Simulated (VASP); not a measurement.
# Si16C16O (a cell with a defect) in VASP: notebook

Runs on Si16C16O (a cell with a defect). Level: PBE. Tasks: single point.

Program: VASP 6.6.1. These are calculated values, not measurements. Logs are shortened: lines on timing, memory, paths and dates and some standing lists are left out, and cuts for length are marked.

### Step 1. The cell of the first run

The cell holds a defect, 33 atoms: a = 7.586 Å, b = 7.586 Å, c = 7.586 Å, α = 109.47°, β = 109.47°, γ = 109.47°.

### Step 2. Single point, PBE

The input, INCAR:

```
SYSTEM = Si16C16O
PREC = Accurate
ENCUT = 520
EDIFF = 1E-6
ISMEAR = -1
SIGMA = 0.01
LREAL = Auto
LASPH = .True.
NELM = 120
ALGO = Normal
ISIF = 2
LWAVE = .False.
LCHARG = .False.
GGA = PE
NBANDS = 89
NELECT = 136.0
GGA_COMPAT = .False.
```

The input, KPOINTS:

```
Automatic mesh
0
Gamma
  1 1 1
  0.25 0.25 0.25
```

The input, POSCAR:

```
Si16C16O
1.0
   -4.3797049987      4.3797049987     -4.3797049987
    4.3797049987      4.3797049987      4.3797049987
    4.3797049987     -4.3797049987     -4.3797049987
Si C O
16 16 1
Direct
    0.0002242719     -0.0036686197      0.7469582295
    0.0002165494      0.2474178610      0.4959149935
    0.0002229061      0.5005409409      0.2400711201
    0.0002067670      0.7405168305      0.0000960885
    0.2512586691      0.0047372330      0.5042909740
    0.2533547816      0.2494874928      0.2532357164
    0.2401904850      0.5005425751      0.0001066954
    0.2533535839      0.7536788919      0.7490514566
    0.5044226986      0.0047537297      0.2511810655
    0.4960358904      0.2473990355      0.0001035134
    0.4960012407      0.5005379324      0.7469669344
    0.5044007673      0.7515902286      0.5042895437
    0.7470766783     -0.0036531526      0.0001084646
    0.7602146892      0.2605309165      0.7601153626
    0.7470734189      0.5005334121      0.4959036967
    0.7491750322      0.7536795564      0.2532460069
    0.0002251752      0.0003581976      0.0001135760
    0.0002299888      0.2344717783      0.7340580601
    0.0002268314      0.5005416624      0.4999151624
    0.0002277761      0.7665873017      0.2661607322
    0.2502194011      0.0005297172      0.7501005786
    0.2502250526      0.2505426940      0.5001073490
    0.2662819036      0.5005428816      0.2661672790
    0.2662933943      0.7666091872      0.0001221663
    0.5004112269      0.0007278700      0.5002985902
    0.5002256511      0.2505459738      0.2501083336
    0.5000280672      0.5005459315      0.0001179901
    0.5002173858      0.7505455335      0.7500979195
    0.7502253458      0.0005393999      0.2501064440
    0.7341612911      0.2344753117      0.0001085237
    0.7341640860      0.5005596875      0.7340633126
    0.7502188466      0.7505380689      0.5001045419
    0.0002279867      0.5005341678      0.0001176242
```

Potentials or basis: VASP PAW PBE potentials, release 64 (Si, C, O).

Launch:

```console
cat potpaw_PBE.64/Si/POTCAR potpaw_PBE.64/C/POTCAR potpaw_PBE.64/O/POTCAR > POTCAR
mpirun -np 1 vasp_std > vasp.out
```

OUTCAR:

```text
SYSTEM = Si16C16O
   PREC = Accurate
   ENCUT = 520
   EDIFF = 1E-6
   ISMEAR = -1
   LREAL = Auto
   LASPH = .True.
   NELM = 120
   ISIF = 2
   GGA = PE
   NELECT = 136.0

 ion  position               nearest neighbor table
   1  0.000  0.996  0.747-  18 1.84  21 1.88  32 1.88  17 1.91   5 3.06  16 3.06   8 3.07  15 3.07
                            10 3.07  12 3.07   2 3.11  14 3.12   7 3.12   6 3.14  13 3.14
   2  0.000  0.247  0.496-  18 1.84  29 1.88  22 1.88  19 1.91   5 3.06  16 3.06  11 3.07   9 3.07
                            13 3.07   6 3.07   1 3.11   7 3.12  14 3.12  15 3.14   8 3.14
   3  0.000  0.501  0.240-  33 1.82  20 1.96  23 1.96  30 1.96  19 1.97   7 2.97   4 2.97  14 2.97
                            12 3.12   6 3.12  16 3.12  10 3.12  13 3.12   5 3.12
   4  0.000  0.741  0.000-  33 1.82  31 1.96  20 1.96  24 1.96  17 1.97   3 2.97   7 2.97  14 2.97
                            16 3.12   8 3.12  15 3.12   5 3.12  11 3.12   9 3.12
   5  0.251  0.005  0.504-  20 1.84  22 1.88  21 1.88  25 1.91   1 3.06   2 3.06  11 3.07   6 3.07
                            10 3.07   8 3.07  16 3.11   4 3.12   3 3.12   9 3.14  12 3.14
   6  0.253  0.249  0.253-  23 1.84  26 1.88  22 1.88  17 1.91  15 3.06  11 3.06   9 3.07   5 3.07
                            10 3.07   2 3.07  12 3.11   7 3.12   3 3.12   1 3.14  13 3.14
   7  0.240  0.501  0.000-  33 1.82  18 1.96  24 1.96  23 1.96  27 1.97   3 2.97   4 2.97  14 2.97
                            12 3.12   6 3.12   2 3.12   8 3.12   9 3.12   1 3.12
   8  0.253  0.754  0.749-  24 1.84  21 1.88  28 1.88  19 1.91  10 3.06  13 3.06   1 3.07  11 3.07
                            12 3.07   5 3.07   9 3.11   4 3.12   7 3.12   2 3.14  15 3.14
   9  0.504  0.005  0.251-  24 1.84  26 1.88  29 1.88  25 1.91  10 3.06  13 3.06  15 3.07   2 3.07
[... 18 lines left out ...]
  20  0.000  0.767  0.266-   5 1.84  16 1.84   3 1.96   4 1.96
  21  0.250  0.001  0.750-   8 1.88   1 1.88   5 1.88  10 1.88
  22  0.250  0.251  0.500-  11 1.88   5 1.88   6 1.88   2 1.88
[... 9 lines left out ...]
  32  0.750  0.751  0.500-   1 1.88  15 1.88  16 1.88  12 1.88
  33  0.000  0.501  0.000-   3 1.82   7 1.82   4 1.82  14 1.82

  LATTYP: Found a body centered cubic cell.
 ALAT       =     8.7594099974

  Lattice vectors:

 A1 = (  -4.3797049987,   4.3797049987,  -4.3797049987)
 A2 = (   4.3797049987,   4.3797049987,   4.3797049987)
 A3 = (   4.3797049987,  -4.3797049987,  -4.3797049987)

Analysis of symmetry for initial positions (statically):
=====================================================================
 Subroutine PRICEL returns:
 Original cell was already a primitive cell.

 Routine SETGRP: Setting up the symmetry group for a
 body centered cubic supercell.

 Subroutine GETGRP returns: Found  1 space group operations
 (whereof  1 operations were pure point group operations)
 out of a pool of 48 trial point group operations.

The static configuration has the point symmetry C_1 .

Analysis of symmetry for dynamics (positions and initial velocities):
=====================================================================
 Subroutine PRICEL returns:
 Original cell was already a primitive cell.
[... 162 lines left out ...]
   EFERMI_NEDOS =   21; number of points for ismear=-14 and -15
   IALGO  =     38    algorithm
   IMIX   =      4    mixing-type and parameters
     AMIX     =   0.40;   BMIX     =  1.00
     AMIX_MAG =   1.60;   BMIX_MAG =  1.00
  volume/ion in A,a.u.               =      10.18        68.72
  Fermi-wavevector in a.u.,A,eV,Ry     =   1.210941  2.288346 19.951282  1.466378
  Thomas-Fermi vector in A             =   2.346472
   LORBIT       =      0    0 simple, 1 ext, 2 COOP (PROOUT), +10 PAW based schemes
   GGA     = PE    functional components
   LHFCALC =     F    Hartree Fock is set to
   AEXX    =    0.0000 exact exchange contribution
   IVDW    =     0    specifies the selected vdW correction
   LEPSILON=     F    determine dielectric tensor
   LRPA    =     F    only Hartree local field effects (RPA)
 non-spin polarized calculation
  energy-cutoff  :      520.00
  volume of cell :      336.04
 maximum number of plane-waves:      9024
 NGX is ok and might be reduce to    56
   NGX = 29   NGY = 29   NGZ = 29

 number of electron     135.9999987 magnetization

 Free energy of the ion-electron system (eV)
  ---------------------------------------------------
  ext. energy  EPLUGINS =         0.00000000
  ---------------------------------------------------
  free energy    TOTEN  =      -224.29427640 eV

  energy without entropy =     -224.29427640  energy(sigma->0) =     -224.29427640

 E-fermi :   8.2681     XC(G=0): -11.4535

 val. band max:        7.9670272261   @ k =   0.2500   0.2500   0.2500
 cond. band min:      11.6965620029   @ k =   0.2500   0.2500   0.2500
 fundamental gap:      3.7295347768
 Fermi energy:         8.2680938078

 k-point     1 :       0.2500    0.2500    0.2500
  band No.  band energies     occupation
      1     -12.6803      2.00000
      2      -6.1396      2.00000
      3      -6.1395      2.00000
      4      -6.1394      2.00000
      5      -5.1489      2.00000
      6      -3.5626      2.00000
[... 72 lines left out ...]
     79      12.4191      0.00000
     80      13.6488      0.00000
 [bands above 80 left out]

------------------------ aborting loop because EDIFF is reached ----------------------------------------

  FORCE on cell =-STRESS in cart. coord.  units (eV):
  Direction    XX          YY          ZZ          XY          YZ          ZX
  --------------------------------------------------------------------------------------
  -------------------------------------------------------------------------------------
  Total       35.8596566     35.8514916     35.8583990      0.0074389      0.0041957      0.0033731
  in kB      170.9708777    170.9319487    170.9648813      0.0354668      0.0200044      0.0160820
  external PRESSURE =     170.9559026 kB  Pullay stress =       0.0000000 kB

 VOLUME and BASIS-vectors are now :
 -----------------------------------------------------------------------------
  energy-cutoff  :      520.00
  volume of cell :      336.04
      direct lattice vectors                 reciprocal lattice vectors
    -4.379704999  4.379704999 -4.379704999     0.000000000  0.114162940 -0.114162940
     4.379704999  4.379704999  4.379704999     0.114162940  0.114162940  0.000000000
     4.379704999 -4.379704999 -4.379704999     0.114162940  0.000000000 -0.114162940

 POSITION                                       TOTAL-FORCE (eV/Angst)
 -----------------------------------------------------------------------------------
      7.63411      1.09316      1.09120         0.006792      0.019889      0.020637
      3.25463     -1.08740     -1.08929         0.002513     -0.023493     -0.024619
      3.24269      1.14176      1.13980         0.019052     -0.022358     -0.021719
      3.24276      3.24373      3.24192         0.018003      0.018251      0.016493
      1.12895     -1.08746     -3.28834        -0.006701     -0.022181      0.019212
      1.09216      1.09320     -1.12604         0.021028      0.020672      0.003190
[... 25 lines left out ...]
      2.19171      4.38256     -2.18891         0.002648      0.004593      0.001991
      2.19171      2.19268      2.19068        -0.003537     -0.003273      0.002757
 -----------------------------------------------------------------------------------
    total drift:                                0.026271      0.036411      0.013121

  FREE ENERGIE OF THE ION-ELECTRON SYSTEM (eV)
  ---------------------------------------------------
  free  energy   TOTEN  =      -224.2942764026 eV

  energy  without entropy=     -224.2942764026  energy(sigma->0) =     -224.29427640
```

OSZICAR:

```text
N       E                     dE             d eps       ncg     rms          rms(c)
DAV:   1     0.478263981351E+03    0.47826E+03   -0.63294E+04   178   0.139E+03
DAV:   2    -0.209842349596E+03   -0.68811E+03   -0.65218E+03   227   0.242E+02
DAV:   3    -0.256573293979E+03   -0.46731E+02   -0.46229E+02   212   0.618E+01
DAV:   4    -0.257609897750E+03   -0.10366E+01   -0.10327E+01   212   0.998E+00
DAV:   5    -0.257634224297E+03   -0.24327E-01   -0.24300E-01   212   0.150E+00    0.368E+01
DAV:   6    -0.225104456893E+03    0.32530E+02   -0.11014E+02   204   0.261E+01    0.163E+01
DAV:   7    -0.224431949387E+03    0.67251E+00   -0.87072E+00   220   0.770E+00    0.720E+00
DAV:   8    -0.224305257210E+03    0.12669E+00   -0.72403E-01   204   0.286E+00    0.226E+00
DAV:   9    -0.224288238764E+03    0.17018E-01   -0.11687E-01   228   0.135E+00    0.478E-01
DAV:  10    -0.224294053743E+03   -0.58150E-02   -0.45309E-02   196   0.607E-01    0.290E-01
DAV:  11    -0.224293666926E+03    0.38682E-03   -0.51808E-03   228   0.296E-01    0.149E-01
DAV:  12    -0.224294272156E+03   -0.60523E-03   -0.20104E-03   196   0.133E-01    0.589E-02
DAV:  13    -0.224294270486E+03    0.16699E-05   -0.24872E-04   212   0.538E-02    0.130E-02
DAV:  14    -0.224294274293E+03   -0.38066E-05   -0.36433E-05   204   0.190E-02    0.816E-03
DAV:  15    -0.224294275624E+03   -0.13309E-05   -0.38840E-06   164   0.756E-03    0.251E-03
DAV:  16    -0.224294276403E+03   -0.77863E-06   -0.88298E-07   124   0.280E-03
   1 F= -.22429428E+03 E0= -.22429428E+03  d E =-.154522E-12
```

Wall time 100 s (1 thread of Intel Xeon 8481C, shared host); peak memory 0.4 GiB.

What came out:

| Item | Value |
| --- | --- |
| Free energy | -224.2943 eV |
| Largest force | 0.037 eV/Å |

Forces on the atoms (eV/Å):
```
Si   0.007  0.020  0.021
Si   0.003 -0.023 -0.025
Si   0.019 -0.022 -0.022
Si   0.018  0.018  0.016
Si  -0.007 -0.022  0.019
Si   0.021  0.021  0.003
Si  -0.021  0.018 -0.021
Si   0.021 -0.005 -0.024
Si  -0.025 -0.006  0.022
Si  -0.020  0.003 -0.021
Si  -0.023  0.024 -0.007
Si  -0.022 -0.021  0.003
Si   0.019  0.004  0.020
Si  -0.019 -0.017  0.018
Si   0.023 -0.021 -0.007
Si  -0.005  0.021 -0.022
C   -0.005 -0.002 -0.004
C   -0.023 -0.002  0.004
C   -0.002  0.009  0.009
C    0.017 -0.002  0.001
C    0.004  0.006  0.002
C    0.004  0.004  0.004
C   -0.002 -0.003 -0.021
C   -0.001  0.007  0.002
C    0.009  0.009 -0.004
C    0.003  0.004  0.002
C    0.007 -0.002  0.008
C    0.004  0.003  0.001
C    0.004  0.005  0.002
C   -0.002 -0.024  0.001
C   -0.004 -0.004  0.016
C    0.003  0.005  0.002
O   -0.004 -0.003  0.003
```

Caveat: the k points lie up to 1.01 Å⁻¹ apart, too coarse for converged energies, forces and pressures; the cell carries a net charge on a neutralising background, which shifts energy and pressure; the cell is charged against a uniform background, so pressure and absolute levels hang on convention.

### Step 3. Single point, PBE

The input, INCAR:

```
SYSTEM = Si16C16O
ALGO = Normal
EDIFF = 1E-6
ENCUT = 520
GGA = PE
GGA_COMPAT = .False.
ISIF = 2
ISMEAR = -1
LASPH = .True.
LCHARG = .True.
LELF = .True.
LREAL = Auto
LVHAR = .True.
LWAVE = .False.
NBANDS = 89
NELECT = 136.0
NELM = 120
PREC = Accurate
SIGMA = 0.01
```

The input, KPOINTS:

```
k-points
0
Gamma
  1 1 1
  0 0 0
```

POSCAR is that of step 2.

Potentials or basis: VASP PAW PBE potentials, release 64 (Si, C, O).

Launch:

```console
cat potpaw_PBE.64/Si/POTCAR potpaw_PBE.64/C/POTCAR potpaw_PBE.64/O/POTCAR > POTCAR
mpirun -np 1 vasp_gam > vasp.out
```

Wall time 57 s (1 thread of Intel Xeon (Emerald Rapids), shared host); peak memory 0.4 GiB.

The run converged. Its results:

```
Free energy   : -221.8928 eV
Largest force : 0.580 eV/Å
```

Forces on the atoms (eV/Å):
```
Si   0.181 -0.034 -0.033
Si   0.177  0.030  0.029
Si  -0.334  0.330  0.331
Si  -0.334 -0.334 -0.336
Si  -0.181  0.032 -0.035
Si  -0.033 -0.033  0.178
Si   0.332 -0.334  0.331
Si  -0.032 -0.179  0.030
Si   0.028 -0.180 -0.032
Si   0.033  0.178  0.033
Si   0.031 -0.029 -0.182
Si   0.032  0.033  0.177
Si  -0.035  0.179 -0.033
Si   0.333  0.335 -0.335
Si  -0.030  0.032 -0.181
Si  -0.179 -0.033  0.032
C    0.031  0.033  0.031
C   -0.029 -0.002  0.004
C    0.033 -0.027 -0.027
C    0.023 -0.002  0.001
C    0.004  0.006  0.002
C    0.004  0.004  0.004
C   -0.002 -0.003 -0.027
C    0.000  0.013  0.002
C   -0.026 -0.027  0.032
C    0.003  0.004  0.002
C   -0.028  0.034 -0.027
C    0.004  0.003  0.001
C    0.004  0.005  0.002
C   -0.002 -0.030  0.001
C   -0.004 -0.004  0.022
C    0.003  0.005  0.002
O   -0.004 -0.003  0.003
```

Levels at points of the mesh, in eV from the Fermi level:
```csv
k point,band 66,band 67,band 68,band 69,band 70,band 71
"(0.00, 0.00, 0.00)",-0.26,-0.26,-0.26,0.84,0.84,2.16
```

Caveat: the k points lie up to 1.01 Å⁻¹ apart, too coarse for converged energies, forces and pressures; the cell carries a net charge on a neutralising background, which shifts energy and pressure; the cell is charged against a uniform background, so pressure and absolute levels hang on convention.
